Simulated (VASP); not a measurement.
# Si (Immm) in VASP: single point with PBE

Aim: the single point of Si with PBE.

Everything below comes from runs of VASP 6.6.1. Logs are shortened: lines on timing, memory, paths and dates and some standing lists are left out, and cuts for length are marked.

**1. The cell of the first run**

The structure is orthorhombic, space group Immm (No. 71). The conventional cell has a = 3.280 Å, b = 3.470 Å, c = 6.187 Å, α = 90.00°, β = 90.00°, γ = 90.00°. Within 3.1 Å of Si (site symmetry mm2) lie 5 Si at 2.37 to 2.50 Å.

**2. Single point, PBE**

Contents of INCAR:

```
PREC = Accurate
ENCUT = 520
EDIFF = 1E-6
ISMEAR = 0
SIGMA = 0.1
LREAL = False
LASPH = True
NELM = 80
ALGO = Normal
ISIF = 2
LWAVE = False
LCHARG = False
GGA = PE
NBANDS = 11
```

Contents of KPOINTS:

```
regular mesh
0
Gamma
  24 24 24
```

Contents of POSCAR:

```
Si
1.0
   -1.6401978450      1.7349374376      3.0935677285
    1.6401978450     -1.7349374376      3.0935677285
    1.6401978450      1.7349374376     -3.0935677285
Si
2
Direct
    0.8086418749      0.3086418749      0.5000000000
    0.1913581251      0.6913581251      0.5000000000
```

Potentials or basis: VASP PAW PBE potentials, release 64 (Si).

Run with:

```bash
> cat potpaw_PBE.64/Si/POTCAR > POTCAR
> mpirun -np 1 vasp_std > vasp.out
```

OUTCAR:

```text
PREC = Accurate
   ENCUT = 520
   EDIFF = 1E-6
   ISMEAR = 0
   LREAL = False
   LASPH = True
   NELM = 80
   ISIF = 2
   GGA = PE

 ion  position               nearest neighbor table
   1  0.809  0.309  0.500-   2 2.37   2 2.50   2 2.50   2 2.50   2 2.50
   2  0.191  0.691  0.500-   1 2.37   1 2.50   1 2.50   1 2.50   1 2.50

  LATTYP: Found a body centered orthorhombic cell.
 ALAT       =     3.2803956900
 B/A-ratio  =     1.0577610761
 C/A-ratio  =     1.8860942526

  Lattice vectors:

 A1 = (  -1.6401978450,   1.7349374376,   3.0935677285)
 A2 = (   1.6401978450,  -1.7349374376,   3.0935677285)
 A3 = (   1.6401978450,   1.7349374376,  -3.0935677285)

Analysis of symmetry for initial positions (statically):
=====================================================================
 Subroutine PRICEL returns:
 Original cell was already a primitive cell.

 Routine SETGRP: Setting up the symmetry group for a
 body centered orthorhombic supercell.

 Subroutine GETGRP returns: Found  8 space group operations
 (whereof  8 operations were pure point group operations)
 out of a pool of  8 trial point group operations.

The static configuration has the point symmetry D_2h.

Analysis of symmetry for dynamics (positions and initial velocities):
=====================================================================
 Subroutine PRICEL returns:
 Original cell was already a primitive cell.

 Routine SETGRP: Setting up the symmetry group for a
 body centered orthorhombic supercell.

 Subroutine GETGRP returns: Found  8 space group operations
 (whereof  8 operations were pure point group operations)
 out of a pool of  8 trial point group operations.

The dynamic configuration has the point symmetry D_2h.

 Subroutine INISYM returns: Found  8 space group operations
 (whereof  8 operations are pure point group operations),
 and found     1 'primitive' translations

----------------------------------------------------------------------------------------

                                     Primitive cell

  volume of cell :      35.2127

  direct lattice vectors                    reciprocal lattice vectors
    -1.640197845  1.734937438  3.093567729     0.000000000  0.288194830  0.161625684
[... 89 lines left out ...]
   NSW    =      0    number of steps for IOM
   IBRION =     -1    ionic relax: 0-MD 1-quasi-New 2-CG
   NFREE  =      0    steps in history (QN), initial steepest desc. (CG)
   ISIF   =      2    stress and relaxation
   ISYM   =      2    0-nonsym 1-usesym 2-fastsym
   POTIM  = 0.5000    time-step for ionic-motion
   TEBEG  =    0.0;   TEEND  =   0.0 temperature during run
   PSTRESS=    0.0 pullay stress
   NELECT =       8.0000    total number of electrons
   NUPDOWN=      -1.0000    fix difference up-down
   EMIN   =  10.00;   EMAX   =-10.00  energy-range for DOS
   EFERMI =   0.00;   METHOD = LEGACY
   ISMEAR =     0;   SIGMA  =   0.10  broadening in eV -4-tet -1-fermi 0-gaus
   EFERMI_NEDOS =   21; number of points for ismear=-14 and -15
   IALGO  =     38    algorithm
   IMIX   =      4    mixing-type and parameters
     AMIX     =   0.40;   BMIX     =  1.00
     AMIX_MAG =   1.60;   BMIX_MAG =  1.00
  volume/ion in A,a.u.               =      17.61       118.81
  Fermi-wavevector in a.u.,A,eV,Ry     =   0.998937  1.887718 13.576926  0.997876
  Thomas-Fermi vector in A             =   2.131194
   LORBIT       =      0    0 simple, 1 ext, 2 COOP (PROOUT), +10 PAW based schemes
   GGA     = PE    functional components
   LHFCALC =     F    Hartree Fock is set to
   AEXX    =    0.0000 exact exchange contribution
   IVDW    =     0    specifies the selected vdW correction
   LEPSILON=     F    determine dielectric tensor
   LRPA    =     F    only Hartree local field effects (RPA)
 non-spin polarized calculation
 Gauss-broadening in eV      SIGMA  =   0.10
  energy-cutoff  :      520.00
  volume of cell :       35.21
 maximum number of plane-waves:       964
 NGX is ok and might be reduce to    30
   NGX = 15   NGY = 15   NGZ = 15

 number of electron       8.0000000 magnetization

 Free energy of the ion-electron system (eV)
  ---------------------------------------------------
  ext. energy  EPLUGINS =         0.00000000
  ---------------------------------------------------
  free energy    TOTEN  =       -10.27755080 eV

  energy without entropy =      -10.27452789  energy(sigma->0) =      -10.27603934

 E-fermi :   7.1909     XC(G=0): -10.1605

 val. band max:        7.1880997353   @ k =  -0.2500   0.3750   0.2083
 cond. band min:       7.1948008057   @ k =   0.3750   0.1250   0.0833
 fundamental gap:      0.0067010704
 Fermi energy:         7.1908910252

 k-point     1 :       0.0000    0.0000    0.0000
  band No.  band energies     occupation
      1      -5.4557      2.00000
      2       6.9816      1.99693
      3       6.9937      1.99470
      4       8.2092      0.00000
      5       9.6557      0.00000
      6      10.0888      0.00000
      7      11.6409      0.00000
      8      11.9631      0.00000
      9      12.5666      0.00000
     10      15.3596      0.00000
     11      17.0120      0.00000
[... 309 lines left out ...]
 k-point    24 :       0.4167    0.0417    0.0000
  band No.  band energies     occupation
      1      -2.8127      2.00000
      2      -0.3651      2.00000
      3       4.9487      2.00000
      4       8.1925      0.00000
      5       8.7773      0.00000
      6      10.5329      0.00000
      7      12.5338      0.00000
      8      14.0722      0.00000
      9      16.7294      0.00000
     10      17.9486      0.00000
     11      18.7805      0.00000

 [... further k-points ...]

------------------------ aborting loop because EDIFF is reached ----------------------------------------

  FORCE on cell =-STRESS in cart. coord.  units (eV):
  Direction    XX          YY          ZZ          XY          YZ          ZX
  --------------------------------------------------------------------------------------
  -------------------------------------------------------------------------------------
  Total       -0.0138660     -0.0088929     -0.0157482      0.0000000      0.0000000      0.0000000
  in kB       -0.6309021     -0.4046259     -0.7165412      0.0000000      0.0000000      0.0000000
  external PRESSURE =      -0.5840231 kB  Pullay stress =       0.0000000 kB

 VOLUME and BASIS-vectors are now :
 -----------------------------------------------------------------------------
  energy-cutoff  :      520.00
  volume of cell :       35.21
      direct lattice vectors                 reciprocal lattice vectors
    -1.640197845  1.734937438  3.093567729     0.000000000  0.288194830  0.161625684
     1.640197845 -1.734937438  3.093567729     0.304841274  0.000000000  0.161625684
     1.640197845  1.734937438 -3.093567729     0.304841274  0.288194830  0.000000000

 POSITION                                       TOTAL-FORCE (eV/Angst)
 -----------------------------------------------------------------------------------
      0.00000      1.73494      1.90961        -0.000000      0.000000      0.006562
      1.64020      0.00000      1.18396         0.000000     -0.000000     -0.006562
 -----------------------------------------------------------------------------------
    total drift:                                0.000000      0.000000     -0.000000

  FREE ENERGIE OF THE ION-ELECTRON SYSTEM (eV)
  ---------------------------------------------------
  free  energy   TOTEN  =       -10.2775508019 eV

  energy  without entropy=      -10.2745278855  energy(sigma->0) =      -10.27603934
```

It took 4.5 min on 1 thread of Intel Xeon 6975P-C (Granite Rapids), shared host; peak memory 0.65 GiB.

What came out:

```yaml
Free_energy: -10.2776 eV
Pressure: -0.1 GPa
Largest_force: 0.007 eV/Å
Band_gap_on_the_k_mesh: zero (band 4 reaches 10.00 eV, above the bottom of band 5 at 5.06 eV)
```

Forces on the atoms (eV/Å):
```
Si   0.000  0.000  0.007
Si   0.000  0.000 -0.007
```

Levels at points of the mesh, in eV from the Fermi level:
```
           k point  band 1  band 2  band 3  band 4  band 5  band 6  band 7  band 8
(0.00, 0.00, 0.00)  -12.65   -0.21   -0.20    1.02    2.46    2.90    4.45    4.77
(0.50, 0.00, 0.00)   -9.45   -8.31   -2.25    0.82    2.19    3.14    5.73    5.78
(0.00, 0.50, 0.00)   -9.07   -8.01   -2.07    1.05    1.38    2.24    4.69    5.00
(0.50, 0.50, 0.00)   -7.41   -5.73   -4.33   -3.89   -1.65    0.83    7.38    9.12
(0.50, 0.50, 0.50)  -10.27   -7.38   -1.89   -0.67    0.38    2.72   11.13   11.19
```
